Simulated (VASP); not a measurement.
Here is a VASP 6.6.1 calculation.

Contents of INCAR:

```
  PREC = Accurate
  ENCUT = 520
  EDIFF = 1E-6
  ISMEAR = -1
  SIGMA = 0.05
  LREAL = Auto
  LASPH = True
  NELM = 100
  ALGO = Fast
  ISIF = 2
  LWAVE = False
  LCHARG = False
  NBANDS = 142
  NELECT = 244.0
```

KPOINTS

```
Automatic mesh
0
Gamma
  2 2 1
```

File POSCAR:

```
Rb6Zn6F17
1.0
    6.0057560000      0.0000000000      0.0000000000
   -3.0028780000      5.2011370000      0.0000000000
    0.0000000000      0.0000000000     14.7023850000
Rb Zn F
6 6 17
Direct
    0.6959688828      0.3531343243      0.9185856580
    0.3680255656      0.7073453362      0.4279101656
    0.3562545495      0.7135747434      0.0880265345
    0.6412572180      0.3443477840      0.5854084218
   -0.0236943196     -0.0079597980      0.2329622031
    0.0534152966      0.0533152655      0.7639100731
    0.7083290161      0.3207760149      0.1441466810
    0.3407318589      0.6830621843      0.6554378762
    0.3606675792      0.6649892129      0.8480528839
    0.7152711193      0.3001266838      0.3679062955
   -0.0212130192      0.0050950398     -0.0228670382
   -0.0132609488      0.0208992764      0.5090602647
    0.1946160536      0.3293895162      0.9046287388
    0.6405094605      0.8469686532      0.9289173151
    0.1544936381      0.8555629279      0.9155181285
    0.9510069150      0.1679440476      0.3975681497
    0.3868150687      0.1962840048      0.0986914708
    0.9077544222      0.6584521807      0.3727354439
    0.4209919446      0.2171832813      0.4390172071
    0.0667350635      0.2883215728      0.6051059063
    0.2377550792      0.8650031714      0.5716759560
    0.8890429142      0.2102232646      0.0695329363
    0.8097361854      0.6945596703      0.0808372247
    0.6458032712      0.8439693090      0.5757025136
    0.0687867677      0.5682603631      0.7637944456
    0.5126915620      0.1317404252      0.2643176600
    0.4259949266      0.5030246271      0.7465115354
    0.5033517679      0.9659426391      0.7376014164
    0.9407373493      0.5021978848      0.2301123253
```

Potentials or basis: VASP PAW LDA potentials, release 64 (Rb_sv, Zn, F).

Command:

```sh
$ cat potpaw_LDA.64/Rb_sv/POTCAR potpaw_LDA.64/Zn/POTCAR potpaw_LDA.64/F/POTCAR > POTCAR
$ mpirun -np 1 vasp_std > vasp.out
```

**Question.** Predict the largest force.

**Answer.** 1.861 eV/Å.

**Question.** What does it give for the band gap on the k mesh?

**Answer.** 2.78 eV, indirect (least direct gap 2.84 eV).

Forces in eV/Å, atoms in the order of the input:
```
Rb  -0.188  0.068 -0.420
Rb  -0.224 -0.381 -0.748
Rb  -0.236 -0.331  0.038
Rb   0.439  0.262  1.541
Rb   0.626 -0.068 -0.117
Rb  -0.240 -0.971 -0.863
Zn  -1.084  0.770  0.118
Zn  -0.880 -0.547  0.560
Zn  -1.376  0.814 -0.903
Zn  -0.091  0.657 -1.146
Zn   0.765  0.046  1.426
Zn   0.847  0.210  0.936
F   -0.220 -0.285  1.296
F   -0.212  0.023 -0.269
F    0.276 -0.127  0.450
F   -0.633 -0.059  0.546
F   -0.811 -0.457 -0.744
F   -0.369  0.576  1.518
F   -0.600 -0.302 -0.148
F    0.666  0.238 -1.090
F   -1.744 -0.024 -0.403
F    0.811 -0.545 -0.788
F    0.254  0.268 -0.560
F    1.429 -0.065 -0.910
F   -0.662 -0.072 -0.037
F    0.173 -0.787  0.013
F    1.789 -0.074 -0.504
F    0.211  0.699  0.886
F    1.284  0.462  0.322
```

Caveat: the k mesh is coarse (spacing up to 0.60 Å⁻¹), so the values aren't converged; the cell carries a net charge on a neutralising background, which shifts energy and pressure; the cell is charged against a uniform background, so pressure and absolute levels hang on convention. LDA gaps usually lie below the measured ones, often by a third to a half.

Time and hardware: the LDA single point behind this (29 atoms in its input) took 9.2 min of wall time on one MPI rank of Intel Xeon 6975P-C (Granite Rapids). The host was shared, so the time is rough.
